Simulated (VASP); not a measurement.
# ZrPt3 (Pm-3m) in VASP: notebook

The runs below take ZrPt3 through single point, with PBEsol.

All numbers are computed with VASP 6.6.1; they aren't measurements. Logs are shortened: lines on timing, memory, paths and dates and some standing lists are left out, and cuts for length are marked.

## 1. The cell of the first run

Symmetry: Pm-3m, No. 221, cubic system. Conventional cell: a = 3.990 Å, b = 3.990 Å, c = 3.990 Å, α = 90.00°, β = 90.00°, γ = 90.00°. Within 3.7 Å of Zr (site symmetry m-3m) lie 12 Pt at 2.82 Å. Pt (site symmetry 4/mmm) has 4 Zr at 2.82 Å and 8 Pt at 2.82 Å within 3.7 Å.

## 2. Single point, PBEsol

File INCAR:

```
SYSTEM = ZrPt3
  ALGO = Normal
  EDIFF = 1E-6
  ENCUT = 500
  GGA = PS
  GGA_COMPAT = .False.
  ISIF = 2
  ISMEAR = 1
  LASPH = .True.
  LCHARG = .False.
  LREAL = .False.
  LWAVE = .False.
  NBANDS = 29
  NELM = 120
  PREC = Accurate
  SIGMA = 0.1
```

File KPOINTS:

```
k-points
0
Gamma
  5 5 5
  0 0 0
```

File POSCAR:

```
ZrPt3
1.0
    3.9900000000      0.0000000000      0.0000000000
    0.0000000000      3.9900000000      0.0000000000
    0.0000000000      0.0000000000      3.9900000000
Zr Pt
1 3
Direct
    0.0000000000      0.0000000000      0.0000000000
    0.0000000000      0.5000000000      0.5000000000
    0.5000000000      0.0000000000      0.5000000000
    0.5000000000      0.5000000000      0.0000000000
```

Potentials or basis: VASP PAW PBE potentials, release 64 (Zr_sv, Pt).

Command:

```console
> cat potpaw_PBE.64/Zr_sv/POTCAR potpaw_PBE.64/Pt/POTCAR > POTCAR
> mpirun -np 1 vasp_std > vasp.out
```

OUTCAR:

```text
SYSTEM = ZrPt3
   EDIFF = 1E-6
   ENCUT = 500
   GGA = PS
   ISIF = 2
   ISMEAR = 1
   LASPH = .True.
   LREAL = .False.
   NELM = 120
   PREC = Accurate

 ion  position               nearest neighbor table
   1  0.000  0.000  0.000-   2 2.82   3 2.82   4 2.82   2 2.82   3 2.82   2 2.82   4 2.82   2 2.82
                             3 2.82   4 2.82   3 2.82   4 2.82
   2  0.000  0.500  0.500-   1 2.82   3 2.82   4 2.82   1 2.82   4 2.82   1 2.82   3 2.82   1 2.82
                             3 2.82   4 2.82   4 2.82   3 2.82
   3  0.500  0.000  0.500-   1 2.82   2 2.82   4 2.82   1 2.82   4 2.82   2 2.82   4 2.82   4 2.82
                             1 2.82   2 2.82   1 2.82   2 2.82
   4  0.500  0.500  0.000-   1 2.82   2 2.82   3 2.82   2 2.82   3 2.82   1 2.82   3 2.82   3 2.82
                             1 2.82   2 2.82   2 2.82   1 2.82

  LATTYP: Found a simple cubic cell.
 ALAT       =     3.9900000000

  Lattice vectors:

 A1 = (   3.9900000000,   0.0000000000,   0.0000000000)
 A2 = (   0.0000000000,   3.9900000000,   0.0000000000)
 A3 = (   0.0000000000,   0.0000000000,   3.9900000000)

Analysis of symmetry for initial positions (statically):
=====================================================================
 Subroutine PRICEL returns:
 Original cell was already a primitive cell.

 Routine SETGRP: Setting up the symmetry group for a
 simple cubic supercell.

 Subroutine GETGRP returns: Found 48 space group operations
 (whereof 48 operations were pure point group operations)
 out of a pool of 48 trial point group operations.

The static configuration has the point symmetry O_h .

Analysis of symmetry for dynamics (positions and initial velocities):
=====================================================================
 Subroutine PRICEL returns:
 Original cell was already a primitive cell.

 Routine SETGRP: Setting up the symmetry group for a
 simple cubic supercell.

 Subroutine GETGRP returns: Found 48 space group operations
 (whereof 48 operations were pure point group operations)
 out of a pool of 48 trial point group operations.

The dynamic configuration has the point symmetry O_h .

 Subroutine INISYM returns: Found 48 space group operations
 (whereof 48 operations are pure point group operations),
 and found     1 'primitive' translations

----------------------------------------------------------------------------------------

                                     Primitive cell

  volume of cell :      63.5212

  direct lattice vectors                    reciprocal lattice vectors
     3.990000000  0.000000000  0.000000000     0.250626566  0.000000000  0.000000000
     0.000000000  3.990000000  0.000000000     0.000000000  0.250626566  0.000000000
     0.000000000  0.000000000  3.990000000     0.000000000  0.000000000  0.250626566

  length of vectors
     3.990000000  3.990000000  3.990000000     0.250626566  0.250626566  0.250626566

  position of ions in fractional coordinates (direct lattice)
     0.000000000  0.000000000  0.000000000
     0.000000000  0.500000000  0.500000000
     0.500000000  0.000000000  0.500000000
     0.500000000  0.500000000  0.000000000

  ion indices of the primitive-cell ions
   primitive index   ion index
                 1           1
                 2           2
                 3           3
                 4           4

----------------------------------------------------------------------------------------

 KPOINTS: k-points

Automatic generation of k-mesh.
 Grid dimensions read from file:
 generate k-points for:    5    5    5

 Generating k-lattice:

  Cartesian coordinates                     Fractional coordinates (reciprocal lattice)
     0.050125313  0.000000000  0.000000000     0.200000000  0.000000000  0.000000000
     0.000000000  0.050125313  0.000000000     0.000000000  0.200000000  0.000000000
     0.000000000  0.000000000  0.050125313     0.000000000  0.000000000  0.200000000

  Length of vectors
     0.050125313  0.050125313  0.050125313

  Shift w.r.t. Gamma in fractional coordinates (k-lattice)
     0.000000000  0.000000000  0.000000000

 Subroutine IBZKPT returns following result:
 ===========================================

 Found     10 irreducible k-points:

 Following reciprocal coordinates:
            Coordinates               Weight
  0.000000  0.000000  0.000000      1.000000
  0.200000  0.000000  0.000000      6.000000
  0.400000  0.000000  0.000000      6.000000
  0.200000  0.200000  0.000000     12.000000
  0.400000  0.200000  0.000000     24.000000
  0.400000  0.400000  0.000000     12.000000
  0.200000  0.200000  0.200000      8.000000
  0.400000  0.200000  0.200000     24.000000
  0.400000  0.400000  0.200000     24.000000
  0.400000  0.400000  0.400000      8.000000
   k-points           NKPTS =     10   k-points in BZ     NKDIM =     10   number of bands    NBANDS=     29
   number of dos      NEDOS =    301   number of ions     NIONS =      4
   total plane-waves  NPLWV =  27000
   dimension x,y,z NGX =    30 NGY =   30 NGZ =   30
   dimension x,y,z NGXF=    60 NGYF=   60 NGZF=   60
   ions per type =               1   3
   NGX,Y,Z   is equivalent  to a cutoff of  12.50, 12.50, 12.50 a.u.
   NGXF,Y,Z  is equivalent  to a cutoff of  25.00, 25.00, 25.00 a.u.
 SYSTEM =  ZrPt3
   PREC   = accura    normal or accurate (medium, high low for compatibility)
   ISTART =      0    job   : 0-new  1-cont  2-samecut
   ICHARG =      2    charge: 1-file 2-atom 10-const
   ISPIN  =      1    spin polarized calculation?
   LNONCOLLINEAR =      F non collinear calculations
   LSORBIT =      F    spin-orbit coupling
   LASPH  =      T    aspherical Exc in radial PAW
   ENCUT  =  500.0 eV  36.75 Ry    6.06 a.u.   7.27  7.27  7.27*2*pi/ulx,y,z
   NELM   =    120;   NELMIN=  2; NELMDL= -5     # of ELM steps
   EDIFF  = 0.1E-05   stopping-criterion for ELM
   LREAL  =      F    real-space projection
   EDIFFG = 0.1E-04   stopping-criterion for IOM
   NSW    =      0    number of steps for IOM
   IBRION =     -1    ionic relax: 0-MD 1-quasi-New 2-CG
   NFREE  =      0    steps in history (QN), initial steepest desc. (CG)
   ISIF   =      2    stress and relaxation
   ISYM   =      2    0-nonsym 1-usesym 2-fastsym
   POTIM  = 0.5000    time-step for ionic-motion
   TEBEG  =    0.0;   TEEND  =   0.0 temperature during run
   PSTRESS=    0.0 pullay stress
   NELECT =      42.0000    total number of electrons
   NUPDOWN=      -1.0000    fix difference up-down
   EMIN   =  10.00;   EMAX   =-10.00  energy-range for DOS
   EFERMI =   0.00;   METHOD = LEGACY
   ISMEAR =     1;   SIGMA  =   0.10  broadening in eV -4-tet -1-fermi 0-gaus
   EFERMI_NEDOS =   21; number of points for ismear=-14 and -15
   IALGO  =     38    algorithm
   IMIX   =      4    mixing-type and parameters
     AMIX     =   0.40;   BMIX     =  1.00
     AMIX_MAG =   1.60;   BMIX_MAG =  1.00
  volume/ion in A,a.u.               =      15.88       107.17
  Fermi-wavevector in a.u.,A,eV,Ry     =   1.426215  2.695156 27.675468  2.034090
  Thomas-Fermi vector in A             =   2.546516
   LORBIT       =      0    0 simple, 1 ext, 2 COOP (PROOUT), +10 PAW based schemes
   GGA     = PS    functional components
   LHFCALC =     F    Hartree Fock is set to
   AEXX    =    0.0000 exact exchange contribution
   IVDW    =     0    specifies the selected vdW correction
   LEPSILON=     F    determine dielectric tensor
   LRPA    =     F    only Hartree local field effects (RPA)
 non-spin polarized calculation
 Methfessel and Paxton  Order N= 1 SIGMA  =   0.10
  energy-cutoff  :      500.00
  volume of cell :       63.52
 maximum number of plane-waves:      1628
 NGX is ok and might be reduce to    30
   NGX = 15   NGY = 15   NGZ = 15

 number of electron      42.0000007 magnetization

 Free energy of the ion-electron system (eV)
  ---------------------------------------------------
  ext. energy  EPLUGINS =         0.00000000
  ---------------------------------------------------
  free energy    TOTEN  =       -34.19420650 eV

  energy without entropy =      -34.19424507  energy(sigma->0) =      -34.19421935

 E-fermi :  12.3120     XC(G=0): -13.2687

 val. band max:       11.6647121837   @ k =   0.4000   0.0000   0.0000
 cond. band min:      12.3670325380   @ k =   0.4000   0.0000   0.0000
 fundamental gap:      0.7023203543
 Fermi energy:        12.3119926173

 k-point     1 :       0.0000    0.0000    0.0000
  band No.  band energies     occupation
      1     -37.6553      2.00000
      2     -15.7248      2.00000
      3     -15.7248      2.00000
      4     -15.7248      2.00000
      5       2.0334      2.00000
      6       4.6841      2.00000
[... 21 lines left out ...]
     28      15.9983      0.00000
     29      20.9292      0.00000

 k-point     2 :       0.2000    0.0000    0.0000
  band No.  band energies     occupation
      1     -37.6534      2.00000
      2     -15.7625      2.00000
      3     -15.7300      2.00000
      4     -15.7300      2.00000
      5       2.5658      2.00000
      6       4.9511      2.00000
[... 21 lines left out ...]
     28      16.9490      0.00000
     29      18.6766      0.00000

 k-point     3 :       0.4000    0.0000    0.0000
  band No.  band energies     occupation
      1     -37.6501      2.00000
      2     -15.8228      2.00000
      3     -15.7385      2.00000
      4     -15.7385      2.00000
      5       3.9157      2.00000
      6       5.2393      2.00000
[... 21 lines left out ...]
     28      19.2858      0.00000
     29      19.2858      0.00000

 k-point     4 :       0.2000    0.2000    0.0000
  band No.  band energies     occupation
      1     -37.6517      2.00000
      2     -15.7720      2.00000
      3     -15.7528      2.00000
      4     -15.7350      2.00000
      5       3.0508      2.00000
      6       5.3130      2.00000
[... 149 lines left out ...]
     28      17.6742      0.00000
     29      18.3759      0.00000

 k-point     9 :       0.4000    0.4000    0.2000
  band No.  band energies     occupation
      1     -37.6473      2.00000
      2     -15.7972      2.00000
      3     -15.7882      2.00000
      4     -15.7590      2.00000
      5       4.8127      2.00000
      6       5.4012      2.00000
[... 21 lines left out ...]
     28      16.8700      0.00000
     29      18.8553      0.00000

 k-point    10 :       0.4000    0.4000    0.4000
  band No.  band energies     occupation
      1     -37.6471      2.00000
      2     -15.7846      2.00000
      3     -15.7739      2.00000
      4     -15.7739      2.00000
      5       4.5217      2.00000
      6       4.7945      2.00000
[... 21 lines left out ...]
     28      15.5698      0.00000
     29      19.0432      0.00000

------------------------ aborting loop because EDIFF is reached ----------------------------------------

  FORCE on cell =-STRESS in cart. coord.  units (eV):
  Direction    XX          YY          ZZ          XY          YZ          ZX
  --------------------------------------------------------------------------------------
  -------------------------------------------------------------------------------------
  Total        0.4790811      0.4790811      0.4790811     -0.0000000      0.0000000     -0.0000000
  in kB       12.0837276     12.0837276     12.0837276     -0.0000000      0.0000000     -0.0000000
  external PRESSURE =      12.0837276 kB  Pullay stress =       0.0000000 kB

 VOLUME and BASIS-vectors are now :
 -----------------------------------------------------------------------------
  energy-cutoff  :      500.00
  volume of cell :       63.52
      direct lattice vectors                 reciprocal lattice vectors
     3.990000000  0.000000000  0.000000000     0.250626566  0.000000000  0.000000000
     0.000000000  3.990000000  0.000000000     0.000000000  0.250626566  0.000000000
     0.000000000  0.000000000  3.990000000     0.000000000  0.000000000  0.250626566

 POSITION                                       TOTAL-FORCE (eV/Angst)
 -----------------------------------------------------------------------------------
      0.00000      0.00000      0.00000         0.000000      0.000000      0.000000
      0.00000      1.99500      1.99500         0.000000      0.000000      0.000000
      1.99500      0.00000      1.99500         0.000000      0.000000      0.000000
      1.99500      1.99500      0.00000         0.000000      0.000000      0.000000
 -----------------------------------------------------------------------------------
    total drift:                                0.000000      0.000000     -0.000000

  FREE ENERGIE OF THE ION-ELECTRON SYSTEM (eV)
  ---------------------------------------------------
  free  energy   TOTEN  =       -34.1942064966 eV

  energy  without entropy=      -34.1942450685  energy(sigma->0) =      -34.19421935
```

It took 10 s on 1 thread of Intel Xeon 6975P-C (Granite Rapids), shared host; peak memory 0.17 GiB.

Results:

```yaml
Free_energy: -34.1942 eV
Pressure: 1.2 GPa
Band_gap_on_the_k_mesh: zero (bands 21 and 22 overlap by 1.29 eV)
```

Levels at points of the mesh, in eV from the Fermi level:
```
           k point  band 18  band 19  band 20  band 21  band 22  band 23  band 24  band 25
(0.00, 0.00, 0.00)    -0.65    -0.65    -0.65     1.35     1.35     1.35     2.02     2.02
```

Caveat: the PAW data sets were made with another functional, which shifts forces and pressure a little; spin-orbit coupling is left out, which moves the levels of the heavy elements.

## 3. Single point, PBEsol

File INCAR:

```
PREC = Accurate
ENCUT = 500
EDIFF = 1E-6
ISMEAR = 1
SIGMA = 0.05
LREAL = F
LASPH = T
NELM = 120
ALGO = Normal
ISIF = 2
LWAVE = F
LCHARG = T
GGA = PS
LELF = T
LVHAR = T
NBANDS = 29
GGA_COMPAT = F
```

File KPOINTS:

```
regular mesh
0
Gamma
  5 5 5
```

POSCAR is that of step 2.

Potentials or basis: VASP PAW PBE potentials, release 64 (Zr_sv, Pt).

Command:

```console
> cat potpaw_PBE.64/Zr_sv/POTCAR potpaw_PBE.64/Pt/POTCAR > POTCAR
> mpirun -np 1 vasp_std > vasp.out
```

OUTCAR:

```text
PREC = Accurate
   ENCUT = 500
   EDIFF = 1E-6
   ISMEAR = 1
   LREAL = F
   LASPH = T
   NELM = 120
   ISIF = 2
   GGA = PS

 ion  position               nearest neighbor table
   1  0.000  0.000  0.000-   2 2.82   3 2.82   4 2.82   2 2.82   3 2.82   2 2.82   4 2.82   2 2.82
                             3 2.82   4 2.82   3 2.82   4 2.82
   2  0.000  0.500  0.500-   1 2.82   3 2.82   4 2.82   1 2.82   4 2.82   1 2.82   3 2.82   1 2.82
                             3 2.82   4 2.82   4 2.82   3 2.82
   3  0.500  0.000  0.500-   1 2.82   2 2.82   4 2.82   1 2.82   4 2.82   2 2.82   4 2.82   4 2.82
[... 508 lines left out ...]
  --------------------------------------------------------------------------------------
  -------------------------------------------------------------------------------------
  Total        0.4827400      0.4827400      0.4827400     -0.0000000      0.0000000      0.0000000
  in kB       12.1760164     12.1760164     12.1760164     -0.0000000      0.0000000      0.0000000
  external PRESSURE =      12.1760164 kB  Pullay stress =       0.0000000 kB

 VOLUME and BASIS-vectors are now :
 -----------------------------------------------------------------------------
  energy-cutoff  :      500.00
  volume of cell :       63.52
      direct lattice vectors                 reciprocal lattice vectors
     3.990000000  0.000000000  0.000000000     0.250626566  0.000000000  0.000000000
     0.000000000  3.990000000  0.000000000     0.000000000  0.250626566  0.000000000
     0.000000000  0.000000000  3.990000000     0.000000000  0.000000000  0.250626566

 POSITION                                       TOTAL-FORCE (eV/Angst)
 -----------------------------------------------------------------------------------
      0.00000      0.00000      0.00000         0.000000      0.000000      0.000000
      0.00000      1.99500      1.99500         0.000000      0.000000      0.000000
      1.99500      0.00000      1.99500         0.000000      0.000000      0.000000
      1.99500      1.99500      0.00000         0.000000      0.000000      0.000000
 -----------------------------------------------------------------------------------
    total drift:                                0.000000      0.000000     -0.000000

  FREE ENERGIE OF THE ION-ELECTRON SYSTEM (eV)
  ---------------------------------------------------
  free  energy   TOTEN  =       -34.1940261188 eV

  energy  without entropy=      -34.1937441599  energy(sigma->0) =      -34.19393213
```

stdout:

```text
POSCAR found type information on POSCAR ZrPt
 POSCAR found :  2 types and       4 ions
 scaLAPACK will be used
 -----------------------------------------------------------------------------
|                                                                             |
|                                                                             |
|     You enforced a specific xc type in the INCAR file but a different       |
|     I HOPE YOU KNOW WHAT YOU ARE DOING!                                     |
|                                                                             |
 -----------------------------------------------------------------------------

 LDA part: xc-table for (Slater+PW92), standard interpolation
 POSCAR, INCAR and KPOINTS ok, starting setup
 FFT: planning ... GRIDC
 FFT: planning ... GRID_SOFT
 FFT: planning ... GRID
 WAVECAR not read
 entering main loop
```

It took 11 s on 1 thread of Intel Xeon 6975P-C (Granite Rapids), shared host; peak memory 0.17 GiB.

Results:

```yaml
Free_energy: -34.1940 eV
Pressure: 1.2 GPa
Band_gap_on_the_k_mesh: zero (bands 21 and 22 overlap by 1.29 eV)
```

Caveat: the PAW data sets were made with another functional, which shifts forces and pressure a little; spin-orbit coupling is left out, which moves the levels of the heavy elements.

The gap in the log of VASP goes by the Fermi energy; the results here count the filled bands.